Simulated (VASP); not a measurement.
# BaCuGe (Amm2) in VASP: a series of runs, part 2 of 2

VASP 6.6.1. The steps go on from the part before.

### Step 4. Electric field gradients, r2SCAN (shortest bond scaled by 0.58)

File POSCAR:

```
BaCuGe
1.0
    4.2343221827      0.0000000000      0.0000000000
   -2.1171610913      3.6670305780      0.0000000000
    0.0000000000      0.0000000000      5.0455039300
Ba Cu Ge
1 1 1
Direct
    0.0000000000      0.0000000000      0.0000000000
    0.1933333333      0.5966666667      0.5000000000
    0.8066666667      0.4033333333      0.5000000000
```

File INCAR.step1:

```
  PREC = Accurate
  ENCUT = 520
  ISMEAR = -1
  SIGMA = 0.05
  LREAL = F
  LASPH = T
  NELM = 80
  NBANDS = 24
  GGA = PE
  ALGO = Normal
  EDIFF = 1E-4
  LWAVE = T
  LCHARG = F
```

File INCAR.step2:

```
  PREC = Accurate
  ENCUT = 520
  EDIFF = 1E-8
  ISMEAR = -1
  SIGMA = 0.05
  LREAL = F
  LASPH = T
  NELM = 80
  ALGO = Normal
  ISIF = 2
  LWAVE = F
  LCHARG = F
  METAGGA = R2SCAN
  LMIXTAU = T
  LEFG = T
  NBANDS = 24
  ISTART = 1
```

File KPOINTS:

```
regular mesh
0
Gamma
  8 8 6
```

Potentials or basis: VASP PAW PBE potentials, release 64 (Ba_sv, Cu, Ge_d).

On the command line:

```bash
cat potpaw_PBE.64/Ba_sv/POTCAR potpaw_PBE.64/Cu/POTCAR potpaw_PBE.64/Ge_d/POTCAR > POTCAR
cp INCAR.step1 INCAR
mpirun -np 1 vasp_std > vasp.out
cp INCAR.step2 INCAR
mpirun -np 1 vasp_std > vasp.out
```

OUTCAR:

```text
PREC = Accurate
   ENCUT = 520
   EDIFF = 1E-8
   ISMEAR = -1
   LREAL = F
   LASPH = T
   NELM = 80
   ISIF = 2
   METAGGA = R2SCAN
   ISTART = 1

 ion  position               nearest neighbor table
   1  0.000  0.000  0.000-   2 3.37   2 3.37   3 3.37   3 3.37   3 3.37   3 3.37   2 3.37   2 3.37

   2  0.193  0.597  0.500-   3 1.42   1 3.37   1 3.37   1 3.37   1 3.37
   3  0.807  0.403  0.500-   2 1.42   1 3.37   1 3.37   1 3.37   1 3.37

 -----------------------------------------------------------------------------
|                                                                             |
|           W    W    AA    RRRRR   N    N  II  N    N   GGGG   !!!           |
|           W    W   A  A   R    R  NN   N  II  NN   N  G    G  !!!           |
|           W    W  A    A  R    R  N N  N  II  N N  N  G       !!!           |
|           W WW W  AAAAAA  RRRRR   N  N N  II  N  N N  G  GGG   !            |
|           WW  WW  A    A  R   R   N   NN  II  N   NN  G    G                |
|           W    W  A    A  R    R  N    N  II  N    N   GGGG   !!!           |
|                                                                             |
|     The distance between some ions is very small. Please check the          |
|     nearest-neighbor list in the OUTCAR file.                               |
|     I HOPE YOU KNOW WHAT YOU ARE DOING!                                     |
|                                                                             |
 -----------------------------------------------------------------------------

  LATTYP: Found a hexagonal cell.
 ALAT       =     4.2343221827
 C/A-ratio  =     1.1915729867

  Lattice vectors:

 A1 = (   4.2343221827,   0.0000000000,   0.0000000000)
 A2 = (  -2.1171610913,   3.6670305780,   0.0000000000)
 A3 = (   0.0000000000,   0.0000000000,   5.0455039300)

Analysis of symmetry for initial positions (statically):
=====================================================================
 Subroutine PRICEL returns:
 Original cell was already a primitive cell.

 Routine SETGRP: Setting up the symmetry group for a
 hexagonal supercell.

 Subroutine GETGRP returns: Found  4 space group operations
 (whereof  4 operations were pure point group operations)
 out of a pool of 24 trial point group operations.

The static configuration has the point symmetry C_2v.

Analysis of symmetry for dynamics (positions and initial velocities):
=====================================================================
 Subroutine PRICEL returns:
 Original cell was already a primitive cell.

 Routine SETGRP: Setting up the symmetry group for a
 hexagonal supercell.

 Subroutine GETGRP returns: Found  4 space group operations
 (whereof  4 operations were pure point group operations)
 out of a pool of 24 trial point group operations.

The dynamic configuration has the point symmetry C_2v.

 Subroutine INISYM returns: Found  4 space group operations
 (whereof  4 operations are pure point group operations),
 and found     1 'primitive' translations

[... 104 lines left out ...]
   POTIM  = 0.5000    time-step for ionic-motion
   TEBEG  =    0.0;   TEEND  =   0.0 temperature during run
   PSTRESS=    0.0 pullay stress
   NELECT =      35.0000    total number of electrons
   NUPDOWN=      -1.0000    fix difference up-down
   EMIN   =  10.00;   EMAX   =-10.00  energy-range for DOS
   EFERMI =   0.00;   METHOD = LEGACY
   ISMEAR =    -1;   SIGMA  =   0.05  broadening in eV -4-tet -1-fermi 0-gaus
   EFERMI_NEDOS =   21; number of points for ismear=-14 and -15
   IALGO  =     38    algorithm
   IMIX   =      4    mixing-type and parameters
     AMIX     =   0.40;   BMIX     =  1.00
     AMIX_MAG =   1.60;   BMIX_MAG =  1.00
  volume/ion in A,a.u.               =      26.11       176.23
  Fermi-wavevector in a.u.,A,eV,Ry     =   1.251497  2.364987 21.310057  1.566245
  Thomas-Fermi vector in A             =   2.385442
   LORBIT       =      0    0 simple, 1 ext, 2 COOP (PROOUT), +10 PAW based schemes
   METAGGA = R2SCAN    functional components
   LHFCALC =     F    Hartree Fock is set to
   AEXX    =    0.0000 exact exchange contribution
   IVDW    =     0    specifies the selected vdW correction
   LEPSILON=     F    determine dielectric tensor
   LRPA    =     F    only Hartree local field effects (RPA)
 non-spin polarized calculation
  energy-cutoff  :      520.00
  volume of cell :       78.34
 maximum number of plane-waves:      2138
   NGX = 15   NGY = 15   NGZ = 19

 number of electron      34.9999991 magnetization

 Free energy of the ion-electron system (eV)
  ---------------------------------------------------
  ext. energy  EPLUGINS =         0.00000000
  ---------------------------------------------------
  free energy    TOTEN  =       -39.26851058 eV

  energy without entropy =      -39.25750704  energy(sigma->0) =      -39.26300881

 E-fermi :   3.9661     XC(G=0): -10.1746

 val. band max:        3.9643128877   @ k =  -0.3750   0.2500   0.1667
 cond. band min:       3.9661569781   @ k =   0.2500  -0.0000   0.3333
 fundamental gap:      0.0018440904
 Fermi energy:         3.9661430082

 k-point     1 :       0.0000    0.0000    0.0000
  band No.  band energies     occupation
      1     -24.8997      2.00000
      2     -23.2512      2.00000
      3     -22.6502      2.00000
      4     -22.6112      2.00000
      5     -21.6607      2.00000
      6     -21.6536      2.00000
[... 637 lines left out ...]
     23       9.2027      0.00000
     24       9.3653      0.00000

 [... further k-points ...]
[... 5 lines left out ...]
  --------------------------------------------------------------------------------------
  -------------------------------------------------------------------------------------
  Total       41.7265003     16.1227282      1.6128854     22.1735171      0.0000000      0.0000000
  in kB      853.3350089    329.7206405     32.9845917    453.4633448      0.0000000      0.0000000
  external PRESSURE =     405.3467471 kB  Pullay stress =       0.0000000 kB

 VOLUME and BASIS-vectors are now :
 -----------------------------------------------------------------------------
  energy-cutoff  :      520.00
  volume of cell :       78.34
      direct lattice vectors                 reciprocal lattice vectors
     4.234322183  0.000000000  0.000000000     0.236165307  0.136350104  0.000000000
    -2.117161091  3.667030578  0.000000000     0.000000000  0.272700208  0.000000000
     0.000000000  0.000000000  5.045503930     0.000000000  0.000000000  0.198196258

 POSITION                                       TOTAL-FORCE (eV/Angst)
 -----------------------------------------------------------------------------------
      0.00000      0.00000      0.00000         0.105795      0.061081      0.000000
     -0.44460      2.18799      2.52275        35.033130     20.226387      0.000000
      2.56176      1.47904      2.52275       -35.138926    -20.287468      0.000000
 -----------------------------------------------------------------------------------
    total drift:                                0.001785      0.000611     -0.000000

  FREE ENERGIE OF THE ION-ELECTRON SYSTEM (eV)
  ---------------------------------------------------
  free  energy   TOTEN  =       -39.2685105798 eV

  energy  without entropy=      -39.2575070426  energy(sigma->0) =      -39.26300881

 Electric field gradients (V/A^2)
---------------------------------------------------------------------
 ion       V_xx      V_yy      V_zz      V_xy      V_xz      V_yz
---------------------------------------------------------------------
   1     151.658     1.303  -152.961   130.211     0.000    -0.000
   2      -6.242    28.213   -21.971   -29.838    -0.000    -0.000
   3      68.624    38.225  -106.849    26.320    -0.000    -0.000
---------------------------------------------------------------------

 Electric field gradients after diagonalization (V/A^2)
 (convention: |V_zz| > |V_xx| > |V_yy|)
----------------------------------------------------------------------
 ion       V_xx      V_yy      V_zz     asymmetry (V_yy - V_xx)/ V_zz
----------------------------------------------------------------------
   1    -152.961   -73.874   226.835       0.349
   2     -23.468   -21.971    45.440       0.033
   3      83.818    23.031  -106.849       0.569
----------------------------------------------------------------------

           NMR quadrupolar parameters

 Cq : quadrupolar parameter    Cq=e*Q*V_zz/h
 eta: asymmetry parameters     (V_yy - V_xx)/ V_zz
 Q  : nuclear electric quadrupole moment in mb (millibarn)
----------------------------------------------------------------------
 ion       Cq(MHz)       eta       Q (mb)
----------------------------------------------------------------------
   1       0.548       0.349       1.000
   2       0.110       0.033       1.000
   3      -0.258       0.569       1.000
----------------------------------------------------------------------
```

Run time: 3.9 min. Hardware: 1 thread of Intel Xeon 6975P-C (Granite Rapids), shared host; peak memory 0.34 GiB.

What came out:

```yaml
Free_energy: -39.2685 eV
Pressure: 40.5 GPa
Largest_force: 40.575 eV/Å
Band_gap_on_the_k_mesh: zero (an odd number of electrons rules out a gap without spin polarisation)
Largest_electric_field_gradient_by_atom: Ba +226.8; Cu +45.4; Ge -106.8 V/Å²
```

Forces in eV/Å, atoms in the order of the input:
```
Ba    0.106   0.061   0.000
Cu   35.033  20.226   0.000
Ge  -35.139 -20.287   0.000
```

Stress tensor (GPa, compression positive):
```
85.33 45.35  0.00
45.35 32.97  0.00
 0.00  0.00  3.30
```

Levels at points of the mesh, in eV from the Fermi level:
```csv
k point,band 15,band 16,band 17,band 18,band 19,band 20,band 21,band 22
"(0.00, 0.00, 0.00)",-4.38,-0.61,0.26,1.04,1.83,2.15,2.81,4.62
"(0.50, 0.00, 0.00)",-4.41,-3.58,-0.10,0.30,1.01,1.39,3.93,4.67
"(0.00, 0.50, 0.00)",-4.30,-3.31,-1.50,-0.07,1.62,3.55,4.01,4.62
"(0.00, 0.00, 0.50)",-4.31,-2.89,1.02,1.88,2.25,2.91,3.04,3.18
"(0.50, 0.00, 0.50)",-4.31,-3.65,-1.53,-1.01,1.99,3.85,4.48,5.79
"(0.00, 0.50, 0.50)",-4.28,-2.62,-0.49,0.27,0.48,2.03,4.60,5.81
```

Electric field gradients, principal values (V/Å²):
| atom | least | middle | greatest (by size) |
| --- | --- | --- | --- |
| 1 Ba | -73.874 | -152.961 | 226.835 |
| 2 Cu | -21.971 | -23.468 | 45.440 |
| 3 Ge | 23.031 | 83.818 | -106.849 |

Caveat: the cell differs from its parent crystal (shortest bond scaled by 0.58); atoms lie so close that the PAW spheres overlap strongly, which falsifies energies and pressures; the cell stands under pressure; without QUAD_EFG the Cq values of the log hold for a quadrupole moment of 1 mb, not for the nuclei; the PAW data sets were made with another functional, which shifts forces and pressure a little; spin-orbit coupling is left out, which moves the levels of the heavy elements.

### Step 5. The runs side by side

| cell | gap on the mesh (eV) | pressure (GPa) | largest force (eV/Å) |
| --- | --- | --- | --- |
| as given, shortest bond scaled by 0.82 | none | 5.7 | 5.34 |
| as given, shortest bond scaled by 0.76 | none | 12.2 | 10.61 |
| as given, shortest bond scaled by 0.58 | none | 40.5 | 40.57 |

Alike in all rows: task electric field gradients; level r2SCAN; potentials or basis VASP PAW PBE potentials, release 64 (Ba_sv, Cu, Ge_d); no spin polarisation; k mesh 8 × 8 × 6; cutoff (eV) 520; smearing fermi-dirac 0.05 eV.

Caveats: the cell stands under pressure; the PAW data sets were made with another functional, which shifts forces and pressure a little; spin-orbit coupling is left out, which moves the levels of the heavy elements; atoms lie so close that the PAW spheres overlap strongly, which falsifies energies and pressures (at least some runs).

Absolute energies hang on the potentials; compare differences alone.
